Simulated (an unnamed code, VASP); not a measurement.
## InSe in two plane-wave programs

Wanted: the spread between two codes on one cell, functional and k mesh. The cell is taken from a series of runs on this material, whose earlier steps may have relaxed, scaled, displaced or heated it; both programs get it as it stands.

Calculated with the unnamed code; plane waves, with VASP 6.6.1 beside it; PBE.

**1. The starting structure**

The structure is hexagonal, space group P6_3/mmc (No. 194). Conventional cell: a = 4.034 Å, b = 4.034 Å, c = 16.752 Å, α = 90.00°, β = 90.00°, γ = 120.00°. Nearest to In lie 3 Se at 2.66 Å and 1 In at 2.79 Å. Nearest to Se lie 3 In at 2.66 Å. Farther neighbours and most contacts between anions are not listed.

**2. VASP: single point, PBE**

A single point takes one fixed geometry, so differences don't come from the geometry; what else differs is listed under the comparison.

Lines of VASP's logs that name or quote its potential files are left out.

File INCAR:

```
SYSTEM = InSe
PREC = Accurate
ENCUT = 500
EDIFF = 1E-06
NELM = 120
ISMEAR = -1
SIGMA = 0.02
LREAL = .FALSE.
ALGO = Normal
GGA = PE
NBANDS = 47
LORBIT = 11
LWAVE = .FALSE.
LCHARG = .FALSE.
ISIF = 2
LASPH = .TRUE.
GGA_COMPAT = .FALSE.
EFERMI = MIDGAP
KPAR = 2
```

File POSCAR:

```
InSe
1.0
    4.0336034873      0.0000000000      0.0000000000
   -2.0168017436      3.4932030888      0.0000000000
    0.0000000000      0.0000000000     16.7524956784
In Se
4 4
Direct
    0.3333333334      0.6666666668      0.1666143941
    0.6666666668      0.3333333334      0.6666143941
    0.3333333334      0.6666666668      0.3333856059
    0.6666666668      0.3333333334      0.8333856059
    0.3333333334      0.6666666668      0.5898925023
    0.6666666668      0.3333333334      0.0898925023
    0.3333333334      0.6666666668      0.9101074977
    0.6666666668      0.3333333334      0.4101074977
```

File KPOINTS:

```
Automatic mesh
0
Gamma
6 6 2
0 0 0
```

The projector-augmented-wave data sets are In_d and Se (PBE family, release 64).

Started as:

```console
$ mpirun -np 2 vasp_std
```

Numbers of over 12 decimals in the logs are rounded to 6 here.

Log:

```text
[banner, memory and clock lines left out]
running    2 mpi-ranks, on    1 nodes
 distrk:  each k-point on    1 cores,    2 groups
 distr:  one band on    1 cores,    1 groups

 POSCAR found type information on POSCAR InSe
 POSCAR found :  2 types and       8 ions
 LDA part: xc-table for (Slater+PW92), standard interpolation
 POSCAR, INCAR and KPOINTS ok, starting setup
 FFT: planning ... GRIDC
 FFT: planning ... GRID_SOFT
 FFT: planning ... GRID
 WAVECAR not read
 entering main loop
       N       E                     dE             d eps       ncg     rms          rms(c)
DAV:   1     0.777947599861E+03    0.77795E+03   -0.33467E+04  1324   0.175E+03
DAV:   2     0.889068005433E+02   -0.68904E+03   -0.67006E+03  1316   0.465E+02
DAV:   3    -0.217596359873E+02   -0.11067E+03   -0.10731E+03  1600   0.195E+02
DAV:   4    -0.289633170212E+02   -0.72037E+01   -0.71585E+01  1584   0.490E+01
DAV:   5    -0.292085830517E+02   -0.24527E+00   -0.24512E+00  1630   0.938E+00    0.102E+01
DAV:   6    -0.283266075253E+02    0.88198E+00   -0.15013E+00  1718   0.162E+01    0.583E+00
DAV:   7    -0.283143590920E+02    0.12248E-01   -0.10208E+00  1913   0.550E+00    0.147E+00
DAV:   8    -0.283069277544E+02    0.74313E-02   -0.10415E-01  1884   0.312E+00    0.111E+00
DAV:   9    -0.283095533911E+02   -0.26256E-02   -0.19032E-02  1579   0.556E-01    0.477E-01
DAV:  10    -0.283100904542E+02   -0.53706E-03   -0.22368E-03  2019   0.412E-01    0.210E-01
DAV:  11    -0.283104619285E+02   -0.37147E-03   -0.99871E-04  1634   0.187E-01    0.506E-02
DAV:  12    -0.283104634528E+02   -0.15243E-05   -0.73350E-05  2131   0.560E-02    0.319E-02
DAV:  13    -0.283104770404E+02   -0.13588E-04   -0.24715E-05  1512   0.221E-02    0.397E-03
DAV:  14    -0.283104773888E+02   -0.34848E-06   -0.19482E-06  1089   0.186E-02
   1 F= -.28310477E+02 E0= -.28310476E+02  d E =-.190672E-05
```

From OUTCAR (step 2):

```text
ion  position               nearest neighbor table
   1  0.333  0.667  0.167-   6 2.66   6 2.66   6 2.66   3 2.79
   2  0.667  0.333  0.667-   5 2.66   5 2.66   5 2.66   4 2.79
   3  0.333  0.667  0.333-   8 2.66   8 2.66   8 2.66   1 2.79
   4  0.667  0.333  0.833-   7 2.66   7 2.66   7 2.66   2 2.79
   5  0.333  0.667  0.590-   2 2.66   2 2.66   2 2.66
   6  0.667  0.333  0.090-   1 2.66   1 2.66   1 2.66
   7  0.333  0.667  0.910-   4 2.66   4 2.66   4 2.66
   8  0.667  0.333  0.410-   3 2.66   3 2.66   3 2.66

  LATTYP: Found a hexagonal cell.
 ALAT       =     4.0336034873
 C/A-ratio  =     4.1532331403

 Subroutine GETGRP returns: Found 24 space group operations
 (whereof 12 operations were pure point group operations)

The static configuration has the point symmetry D_3d.
 The point group associated with its full space group is D_6h.

 Found     14 irreducible k-points:

   k-points           NKPTS =     14   k-points in BZ     NKDIM =     14   number of bands    NBANDS=     47

   dimension x,y,z NGX =    30 NGY =   30 NGZ =  126
   dimension x,y,z NGXF=    60 NGYF=   60 NGZF=  252

   ENCUT  =  500.0 eV  36.75 Ry    6.06 a.u.   7.35  7.35 30.54*2*pi/ulx,y,z

   NELECT =      76.0000    total number of electrons

 k-points in reciprocal lattice and weights: Automatic mesh
   0.00000000  0.00000000  0.00000000       0.014
   0.16666667  0.00000000  0.00000000       0.083
   0.33333333  0.00000000  0.00000000       0.083
   0.50000000  0.00000000  0.00000000       0.042
   0.16666667  0.16666667  0.00000000       0.083
   0.33333333  0.16666667  0.00000000       0.167
   0.33333333  0.33333333  0.00000000       0.028
   0.00000000  0.00000000  0.50000000       0.014
   0.16666667  0.00000000  0.50000000       0.083
[...]
0.33333333  0.16666667  0.50000000       0.167
   0.33333333  0.33333333  0.50000000       0.028

 average (electrostatic) potential at core
       1 -97.2482       2 -97.2482       3 -97.2482       4 -97.2482       5 -54.1385
       6 -54.1385       7 -54.1385       8 -54.1385

 E-fermi :   4.1913

 k-point     1 :       0.0000    0.0000    0.0000
  band No.  band energies     occupation
    ...
     34       2.8385      2.00000
     35       2.8385      2.00000
     36       2.9145      2.00000
     37       2.9145      2.00000
     38       4.0187      1.99964
     39       4.3640      0.00036
     40       5.7370      0.00000
     41       6.1253      0.00000
     42       6.1255      0.00000
     43       8.1973      0.00000
    ...

 k-point     2 :       0.1667    0.0000    0.0000
  band No.  band energies     occupation
    ...
     34       2.3998      2.00000
     35       2.5571      2.00000
     36       2.6713      2.00000
     37       2.9574      2.00000
     38       3.7806      2.00000
     39       5.5948      0.00000
     40       6.1196      0.00000
     41       6.6104      0.00000
     42       6.9174      0.00000
     43       7.5353      0.00000
    ...

 k-point     3 :       0.3333    0.0000    0.0000
  band No.  band energies     occupation
    ...
     34       2.0633      2.00000
     35       2.1323      2.00000
     36       2.2335      2.00000
     37       2.7921      2.00000
     38       3.0059      2.00000
     39       5.4615      0.00000
     40       5.5980      0.00000
     41       6.0627      0.00000
     42       6.1748      0.00000
     43       7.5077      0.00000
    ...

  Total        2.6075432      2.6075432      2.7374166      0.0000000     -0.0000000      0.0000000
  in kB       17.6988703     17.6988703     18.5803940      0.0000000     -0.0000000      0.0000000
  external PRESSURE =      17.9927116 kB  Pullay stress =       0.0000000 kB

  energy-cutoff  :      500.00
  volume of cell :      236.05
      direct lattice vectors                 reciprocal lattice vectors
     4.033603487  0.000000000  0.000000000     0.247917279  0.143135108  0.000000000
    -2.016801744  3.493203089  0.000000000     0.000000000  0.286270215  0.000000000
     0.000000000  0.000000000 16.752495678     0.000000000  0.000000000  0.059692599

 POSITION                                       TOTAL-FORCE (eV/Angst)
 -----------------------------------------------------------------------------------
      0.00000      2.32880      2.79121         0.000000      0.000000      0.009480
      2.01680      1.16440     11.16745        -0.000000     -0.000000      0.009480
      0.00000      2.32880      5.58504         0.000000      0.000000     -0.009480
      2.01680      1.16440     13.96129        -0.000000      0.000000     -0.009480
      0.00000      2.32880      9.88217        -0.000000     -0.000000     -0.001141
      2.01680      1.16440      1.50592        -0.000000      0.000000     -0.001141
      0.00000      2.32880     15.24657         0.000000     -0.000000      0.001141
      2.01680      1.16440      6.87032        -0.000000      0.000000      0.001141
 -----------------------------------------------------------------------------------
    total drift:                               -0.000000     -0.000000      0.000000

  FREE ENERGIE OF THE ION-ELECTRON SYSTEM (eV)
  ---------------------------------------------------
  free  energy   TOTEN  =       -28.3104773888 eV

  energy  without entropy=      -28.3104754821  energy(sigma->0) =      -28.31047644

 total charge
# of ion       s       p       d       tot
------------------------------------------
    1        0.860   0.656   9.882  11.398
    2        0.860   0.656   9.882  11.398
    3        0.860   0.656   9.882  11.398
    4        0.860   0.656   9.882  11.398
    5        1.473   2.332   0.022   3.828
    6        1.473   2.332   0.022   3.828
    7        1.473   2.332   0.022   3.828
    8        1.473   2.332   0.022   3.828
--------------------------------------------------
tot          9.334  11.951  39.618  60.903

[... 3 further parts left out ...]
```

The run ends at a pressure of 1.80 GPa, with forces up to 0.0095 eV/Å.

**3. The unnamed code: single point, PBE**

The unnamed code runs on its PAW soft_1 files.

The same cell, functional, mesh and smearing now go to the unnamed code, which takes its cutoff from its data sets.

File input.yaml:

```yaml
crystal:
  lattice:
    - [4.0336034873, 0.0, 0.0]
    - [-2.0168017436, 3.4932030888, 0.0]
    - [0.0, 0.0, 16.7524956784]
  atoms:
    - { symbol: In, position: [0.3333333333, 0.6666666667, 0.1666143941] }
    - { symbol: In, position: [0.6666666667, 0.3333333333, 0.6666143941] }
    - { symbol: In, position: [0.3333333333, 0.6666666667, 0.3333856059] }
    - { symbol: In, position: [0.6666666667, 0.3333333333, 0.8333856059] }
    - { symbol: Se, position: [0.3333333333, 0.6666666667, 0.5898925023] }
    - { symbol: Se, position: [0.6666666667, 0.3333333333, 0.0898925023] }
    - { symbol: Se, position: [0.3333333333, 0.6666666667, 0.9101074977] }
    - { symbol: Se, position: [0.6666666667, 0.3333333333, 0.4101074977] }
kpoints:
  mp_grid: { grid: [6, 6, 2] }
  band_path:
    path:
      - [[0.0, 0.0, 0.0], [0.50000002, -2.0e-08, 0.0], [0.33333334, 0.3333333, 0.0], [0.0, 0.0, 0.0], [0.0, 0.0, 0.5], [0.50000002, -2.0e-08, 0.5], [0.33333334, 0.3333333, 0.5], [0.0, 0.0, 0.5]]
      - [[0.50000002, -2.0e-08, 0.5], [0.50000002, -2.0e-08, 0.0]]
      - [[0.33333334, 0.3333333, 0.5], [0.33333334, 0.3333333, 0.0]]
    npoints: 10
hamiltonian:
  xc: pbe
  pseudopotentials: { kind: paw, paw: { folder: soft_1 } }
scf:
  occupations: { method: fermi_dirac, width: 0.02 }
  n_extra_bands: 6
output:
  eigenvalues: true
  forces: true
  stress: true
```

Started as:

```console
$ dft run input.yaml --threads 2 --pin off --max-ram 92160MiB --backend cuda --events-out ev --progress --plain --runs-dir out --devices 1 --max-vram 13GiB
```

Log:

```text
scf.n_extra_bands = 6 over 58 filled bands (N_el = 116.0): the run solves 64 bands
GPUs: using 1 of 1 available (devices: 1).
Engine: dft, x86_64-unknown-linux-gnu
Pseudopotentials: kind: paw
Pseudopotential: In, paw, valence charge 13, recommended cutoff 420 eV (normal), soft_1/In.paw
Pseudopotential: Se, paw, valence charge 16, recommended cutoff 420 eV (normal), soft_1/Se.paw
Functional definition: PBE
  parameter kappa = 0.804
  parameter beta = 0.066725
  exchange = pbe_x(kappa = kappa, mu = beta*pi^2/3)
  correlation = pbe_c(beta = beta)
device memory: the entry about to start is reckoned to put 3.9 GiB on a device that reports 48.9 GiB free (of which the cap on the GPU budget leaves the run 13.0 GiB)
GPU FFT provider: cuFFT
GPU libraries: cuBLAS 13.8.2, cuFFT 12.4.0, cuSOLVER 12.3.4
Crystal: 8 atoms, lattice volume = 236.046 Å³
Basis set: ecut = 420 eV, 4627 PW (Γ), exchange–correlation on 54×54×240 points (8 copies of the dense FFT grid, shifted against one another)
Bands: 64, of which v1, the nominal top of the filled ones, is band 58 counted from 1 (57 counted from 0)
Symmetry: 24 space group operations
Space group: P63/mmc (ITA 194), of the structure as read, at distance tolerance 6.2e-5 Å
k-points: 14 of 72
Non-local potential: In, projectors of the file, l = 0: 2, l = 1: 2, l = 2: 2, l = 3: 1
Non-local potential: Se, projectors of the file, l = 0: 2, l = 1: 2, l = 2: 3, l = 3: 1
PAW form: soft (Blöchl's): semilocal exchange-correlation on the pseudo side does not see the compensation charge
PAW one-centre angular grid: In, 590 points (default); XC on 64 Gauss nodes
PAW one-centre angular grid: Se, 590 points (default); XC on 64 Gauss nodes
Initial density: superposition of atomic densities (chi_scale 0.1, normalization cell, long waves kept (reshape's long-wave potential 0.68 eV rms))
Initial wavefunctions: pseudopotential atomic-orbital guess
GPU buffer pool allocated for 87480 grid points (all kernels)
GPU transforms: local potential and band sums: pruned to the plane-wave sphere, on 27×27×120
Functional: x = pbe(κ = 0.804, μ = 0.219515), c = pbe(β = 0.066725)
SCF iter   1: F=—  HF=-44277.222233 eV  |F-HF|=—  |Δ(HF+E_count)|=         —  Δρ=4.93e-2  dr2=2.92e1  ethr=3.10e-3  ⟨swp⟩=6.0  Hψ=3648  notcnv=0
preconditioner: auto → Resta (q_TF=auto, 2.424 Å⁻¹)  ε∞=3.5  [insulator: Δε(μ)=0.133 eV  Ē_g=13.302 eV  σ=0.020 eV  W_gap=0.93  n_scr=66 (ndim 8)  ℏωp=21.1 eV  f_vac=0.033  D(μ)=0.09/eV (n_scr^D=0)  ε∞_Penn≈3.5]
SCF iter   2: F=—  HF=-44272.361020 eV  |F-HF|=—  |Δ(HF+E_count)|=    4.86e0  Δρ=1.85e-2  dr2=6.89e-1  ethr=3.10e-3  ⟨swp⟩=4.5  Hψ=1862  notcnv=0  defer=25
SCF iter   3: F=—  HF=-44272.134515 eV  |F-HF|=—  |Δ(HF+E_count)|=   2.27e-1  Δρ=1.10e-2  dr2=2.37e-1  ethr=5.94e-4  ⟨swp⟩=2.1  Hψ=1958  notcnv=0  defer=27
SCF iter   4: F=—  HF=-44272.094686 eV  |F-HF|=—  |Δ(HF+E_count)|=   3.98e-2  Δρ=3.08e-3  dr2=3.50e-2  ethr=2.05e-4  ⟨swp⟩=2.0  Hψ=1738  notcnv=0  defer=27
SCF iter   5: F=—  HF=-44272.077925 eV  |F-HF|=—  |Δ(HF+E_count)|=   1.68e-2  Δρ=9.26e-4  dr2=3.52e-3  ethr=3.02e-5  ⟨swp⟩=2.2  Hψ=1743  notcnv=0  defer=27
SCF iter   6: F=—  HF=-44272.080139 eV  |F-HF|=—  |Δ(HF+E_count)|=   2.21e-3  Δρ=2.39e-4  dr2=2.47e-4  ethr=3.03e-6  ⟨swp⟩=2.0  Hψ=1738  notcnv=0  defer=27
SCF iter   7: F=—  HF=-44272.079982 eV  |F-HF|=—  |Δ(HF+E_count)|=   1.57e-4  Δρ=7.62e-5  dr2=2.70e-5  ethr=2.13e-7  ⟨swp⟩=2.0  Hψ=1682  notcnv=0  defer=27
SCF iter   8: F=—  HF=-44272.080388 eV  |F-HF|=—  |Δ(HF+E_count)|=   4.06e-4  Δρ=2.50e-5  dr2=1.60e-6  ethr=2.33e-8  ⟨swp⟩=2.0  Hψ=1684  notcnv=0  defer=27
SCF iter   9: F=—  HF=-44272.080389 eV  |F-HF|=—  |Δ(HF+E_count)|=   1.07e-6  Δρ=8.30e-6  dr2=2.93e-7  ethr=1.38e-9  ⟨swp⟩=2.0  Hψ=1682  notcnv=0  defer=27
SCF iter  10: F=-44272.080389 eV  HF=-44272.080389 eV  |F-HF|=7.31e-9  |Δ(HF+E_count)|=   2.93e-7  Δρ=1.54e-6  dr2=6.20e-9  ethr=8.62e-11  ⟨swp⟩=11.2  Hψ=4510  notcnv=0
SCF 1 converged in 10 iterations: F = -44272.080389 eV  dr2 = 6.20e-9
  greatest PAW one-centre occupation: 1.000 electrons in one spin orbital (limit 2), on the Se atom at site 6 (counted from 0), in its partial waves of l = 2
device memory: the entry about to start is reckoned to put 3.3 GiB on a device that reports 46.8 GiB free (of which the cap on the GPU budget leaves the run 13.0 GiB)
NSCF: frozen V_eff on 93 k-points
SCF converged after 10 iterations
Free energy (F): -44272.080389 eV
Harris-Foulkes:  -44272.080389 eV  (|F-HF|=7.31e-9)
Internal energy: -44272.080388 eV  (E = F + TS)
E sigma→0 (E₀):  -44272.080389 eV
Entropy (-TS):   -0.000001 eV (-0.000 meV/atom)
Fermi energy:    7.206635 eV
--- Per-component energies (eV) ---
  E_band       = -1851.335584
  E_kinetic    = 1315.476107
  E_local      = -16489.882577  (includes V_loc(G=0)·N_el)
  E_nonlocal   = -108.743348
  E_hartree    = 8006.113022
  E_xc         = -911.126240
  E_vxc        = -717.545072  (∫ρ·V_xc dr)
  E_paw        = -25358.496059  (= ΣΔE_a)
  E_vpaw       = -1862.869444  (= ΣTr[D̂ρ^β])
  E_aug_tail   = -0.000895  (compensation charges beyond the density's cutoff)
  E_ewald      = -10725.420398
  E_smearing   = -0.000001  (= −TS)
  E_closure    = -0.000000  (closes the sum)
  Σ components = -44272.080389   (vs F -44272.080389, Δ=0.00e0)
--- Forces (eV/Å), atoms counted from 1 ---
  atom   1  In     0.00000000    -0.00000000    -0.00495531
  atom   2  In     0.00000000     0.00000000    -0.00495531
  atom   3  In    -0.00000000    -0.00000000     0.00495531
  atom   4  In    -0.00000000     0.00000000     0.00495531
  atom   5  Se    -0.00000000    -0.00000000     0.01418107
  atom   6  Se     0.00000000     0.00000000     0.01418107
  atom   7  Se    -0.00000000    -0.00000000    -0.01418107
  atom   8  Se     0.00000000     0.00000000    -0.01418107
  max |Σ_I F_I| component: 1.38e-17 eV/Å
--- Stress (GPa, compression-positive) ---
        1.725720       0.000000       0.000000
       -0.000000       1.725720       0.000000
        0.000000       0.000000       1.820592
  P = ⅓ Tr σ = 1.7573 GPa (17.573 kbar)
--- Band table (eV; the first three rows and the last of 14) ---
  k-point 0: bands = [... 54 lower, 5.8548, 5.9309, 5.9309, 7.0276, 7.3857, 8.7610, 9.1467, 9.1519, ... 2 higher]
  k-point 1: bands = [... 54 lower, 5.8990, 5.8990, 6.1103, 6.1103, 8.2466, 8.2466, 9.1618, 9.1618, ... 2 higher]
  k-point 2: bands = [... 54 lower, 5.5739, 5.6881, 5.9693, 6.7901, 8.6128, 9.1389, 9.6300, 9.9384, ... 2 higher]
  k-point 13: bands = [... 54 lower, 4.6236, 4.6236, 5.4995, 5.4995, 8.7847, 8.7847, 9.2903, 9.2903, ... 2 higher]
```

Run time: 11 s. Hardware: 1 × NVIDIA H100 80GB HBM3 (shared by up to 6 runs) with 2 threads of AMD EPYC 7R13 (Zen 3), shared host; peak memory 1 GiB.

In the SCF lines HF is the Harris–Foulkes energy and dr2 the Hartree energy of the density residual, in eV; the loop may stop once dr2 is under the threshold and the program's other checks hold. Hψ counts applications of the Hamiltonian.

**4. Differences**

Known differences besides the potentials themselves: the data sets hold 116 valence electrons in the unnamed code (on its PAW soft_1 files) and 76 in VASP; the cutoff is 420 eV in the unnamed code and 500 eV in VASP. Total energies have different zeros and are not compared.

Both answers:

```
              quantity  unnamed  VASP  difference
        pressure (GPa)    1.76   1.80       -0.04
gap on the k mesh (eV)   0.358  0.345      +0.013
```

The largest component of a force difference here is 15 meV/Å. A gap on the mesh is an upper bound, since the band edges may lie between its points.

**5. Outcome**

```yaml
difference_in_gap_on_the_k_mesh_single_point_pbe: 0.013 eV
r_m_s_force_difference_single_point_pbe: 8.6 meV/Å
```

In words: The r.m.s. force difference is 8.6 meV/Å (single point, PBE), within the 12 meV/Å picked in this series as the mark of a large difference. The data sets hold unlike numbers of valence electrons (116 in the unnamed code and 76 in VASP), so part of the differences may come from the potentials. 1 further pair of this series is not shown here. How closely two codes agree says nothing of how well the functional describes the real material.

[Lines on the potential files, build, host, timing and source positions are cut from VASP's logs without a mark.]

[Logs are printed without paths, hosts, clocks, repeated set-up lines and the standing remarks that a program may print on its own settings, such as how far it seeks lower states.]

[Hosts, paths, dates, database ids (printed as entryN), source tags and the programs' standing remarks are cut or masked in the printed files.]

[VASP runs that did not converge can be left out without a line of their own.]
